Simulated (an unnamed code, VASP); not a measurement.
# InPd in two plane-wave programs, part 2 of 2

Aim: how closely do two programs agree when they are given the same cell, functional and k mesh? The cell is taken from a series of runs on this material, whose earlier steps may have relaxed, scaled, displaced or heated it; both programs get it as it stands.

VASP 6.6.1 and the unnamed code.

So far: The starting structure; the unnamed code: zone-centre phonons, PBEsol; VASP: zone-centre phonons, PBEsol.

## Step 3: VASP: zone-centre phonons, PBEsol (continued)

Level of this step: PBEsol; plane waves and PAW (In_d, Pd) (VASP).

Numbers of over 12 decimals in the logs are rounded to 6 here.

From OUTCAR (step 3):

```text
ion  position               nearest neighbor table
   1  0.000  0.000  0.000-   2 2.81   2 2.81   2 2.81   2 2.81   2 2.81   2 2.81   2 2.81   2 2.81

  LATTYP: Found a simple cubic cell.
 ALAT       =     3.2468110582

 Subroutine GETGRP returns: Found 48 space group operations
 (whereof 48 operations were pure point group operations)

The static configuration has the point symmetry O_h .

 Found    165 irreducible k-points:

   k-points           NKPTS =    165   k-points in BZ     NKDIM =    165   number of bands    NBANDS=     17

   dimension x,y,z NGX =    24 NGY =   24 NGZ =   24
   dimension x,y,z NGXF=    48 NGYF=   48 NGZF=   48

   ENCUT  =  500.0 eV  36.75 Ry    6.06 a.u.   5.92  5.92  5.92*2*pi/ulx,y,z

   NELECT =      23.0000    total number of electrons

 k-points in reciprocal lattice and weights: Automatic mesh
   0.00000000  0.00000000  0.00000000       0.000
   0.06250000  0.00000000  0.00000000       0.001
   0.12500000  0.00000000  0.00000000       0.001
   0.18750000  0.00000000  0.00000000       0.001
   0.25000000  0.00000000  0.00000000       0.001
   0.31250000  0.00000000  0.00000000       0.001
   0.37500000  0.00000000  0.00000000       0.001
   0.43750000  0.00000000  0.00000000       0.001
   0.50000000  0.00000000  0.00000000       0.001
[...]
0.50000000  0.50000000  0.43750000       0.001
   0.50000000  0.50000000  0.50000000       0.000

 average (electrostatic) potential at core
       1 -90.4743       2 -69.9286

  Total        0.0349366      0.0349366      0.0349366     -0.0000000     -0.0000000      0.0000000
  in kB        1.6353877      1.6353877      1.6353877     -0.0000000     -0.0000000      0.0000000
  external PRESSURE =       1.6353877 kB  Pullay stress =       0.0000000 kB

  energy-cutoff  :      500.00
  volume of cell :       34.23
      direct lattice vectors                 reciprocal lattice vectors
     3.246811058  0.000000000  0.000000000     0.307994516  0.000000000  0.000000000
     0.000000000  3.246811058  0.000000000     0.000000000  0.307994516  0.000000000
     0.000000000  0.000000000  3.246811058     0.000000000  0.000000000  0.307994516

 POSITION                                       TOTAL-FORCE (eV/Angst)
 -----------------------------------------------------------------------------------
      0.00000      0.00000      0.00000         0.000000      0.000000      0.000000
      1.62341      1.62341      1.62341         0.000000      0.000000      0.000000
 -----------------------------------------------------------------------------------
    total drift:                                0.000000      0.000000     -0.000000

 Eigenvectors and eigenvalues of the dynamical matrix
 ----------------------------------------------------

   1 f  =    4.370084 THz    27.458049 2PiTHz  145.770319 cm-1    18.073208 meV
             X         Y         Z           dx          dy          dz
      0.000000  0.000000  0.000000     0.692757   -0.000000    0.000000
      1.623406  1.623406  1.623406    -0.721171    0.000000    0.000000

   2 f  =    4.370084 THz    27.458049 2PiTHz  145.770319 cm-1    18.073208 meV
             X         Y         Z           dx          dy          dz
      0.000000  0.000000  0.000000    -0.000000   -0.692757    0.000000
      1.623406  1.623406  1.623406     0.000000    0.721171    0.000000

   3 f  =    4.370084 THz    27.458049 2PiTHz  145.770319 cm-1    18.073208 meV
             X         Y         Z           dx          dy          dz
      0.000000  0.000000  0.000000     0.000000   -0.000000   -0.692757
      1.623406  1.623406  1.623406     0.000000   -0.000000    0.721171

   4 f/i=    0.004830 THz     0.030347 2PiTHz    0.161108 cm-1     0.019975 meV
             X         Y         Z           dx          dy          dz
      0.000000  0.000000  0.000000     0.000000   -0.577919   -0.431390
      1.623406  1.623406  1.623406    -0.000000   -0.555149   -0.414393

   5 f/i=    0.004830 THz     0.030347 2PiTHz    0.161108 cm-1     0.019975 meV
             X         Y         Z           dx          dy          dz
      0.000000  0.000000  0.000000    -0.721171    0.000000   -0.000000
      1.623406  1.623406  1.623406    -0.692757   -0.000000    0.000000

   6 f/i=    0.004830 THz     0.030347 2PiTHz    0.161108 cm-1     0.019975 meV
             X         Y         Z           dx          dy          dz
      0.000000  0.000000  0.000000     0.000000   -0.431390    0.577919
      1.623406  1.623406  1.623406    -0.000000   -0.414393    0.555149

 ELASTIC MODULI CONTR FROM IONIC RELAXATION (kBar)
 Direction    XX          YY          ZZ          XY          YZ          ZX
 --------------------------------------------------------------------------------
 XX           0.0000      0.0000      0.0000      0.0000      0.0000      0.0000
 YY           0.0000      0.0000      0.0000      0.0000      0.0000      0.0000
 ZZ           0.0000      0.0000      0.0000      0.0000      0.0000      0.0000
 XY           0.0000      0.0000      0.0000      0.0000      0.0000      0.0000
 YZ           0.0000      0.0000      0.0000      0.0000      0.0000      0.0000
 ZX           0.0000      0.0000      0.0000      0.0000      0.0000      0.0000
 --------------------------------------------------------------------------------
```

## Step 4: Differences

Known differences besides the potentials themselves: the data sets hold 31 valence electrons in the unnamed code (on its PAW soft_1 files) and 23 in VASP; the cutoff is 420 eV in the unnamed code and 500 eV in VASP; the unnamed code makes its cores anew for this functional, VASP keeps those of its PBE data sets. Total energies have different zeros and are not compared.

The two programs side by side:

```csv
quantity,unnamed code,VASP,difference
optical mode 1 to 3 (cm⁻¹),144.8,145.8,-0.63 %
```

Modes are paired by rising frequency, not by their patterns, so a pair may set unlike modes beside each other; they are those without the splitting of longitudinal modes.

## Step 5: What came out

```json
{
 "r.m.s. difference of the optical zone-centre modes, each program's sorted by frequency (zone-centre phonons, PBEsol)": "0.92 cm⁻¹",
 "difference in optical mode 1 to 3 (zone-centre phonons, PBEsol)": "-0.6 %"
}
```

The r.m.s. difference of the optical zone-centre modes, each program's sorted by frequency is 0.92 cm⁻¹ (zone-centre phonons, PBEsol). The data sets hold unlike numbers of valence electrons (31 in the unnamed code and 23 in VASP), so part of the differences may come from the potentials. Among the rows given in per cent, the largest difference of the zone-centre phonons, PBEsol pair is in optical mode 1 to 3, -0.6 %. How closely two codes agree says nothing of how well the functional describes the real material.

What the underlying runs cost (DFPT phonons, PBEsol, InPd, 2 atoms, k-mesh 16×16×16), on shared hosts:

| program | cutoff | hardware | wall time |
| --- | --- | --- | --- |
| VASP | 500 eV | 2 MPI ranks of AMD EPYC 9R14 (Zen 4) | not given |
| unnamed code | 420 eV | 4 threads of Arm Neoverse V1 | 21 s |

[Lines on the potential files, build, host, timing and source positions are cut from VASP's logs without a mark.]

[Logs are printed without paths, hosts, clocks, repeated set-up lines and the standing remarks that a program may print on its own settings, such as how far it seeks lower states.]

[Hosts, paths, dates, database ids (printed as entryN), source tags and the programs' standing remarks are cut or masked in the printed files.]

[VASP runs that did not converge can be left out without a line of their own.]
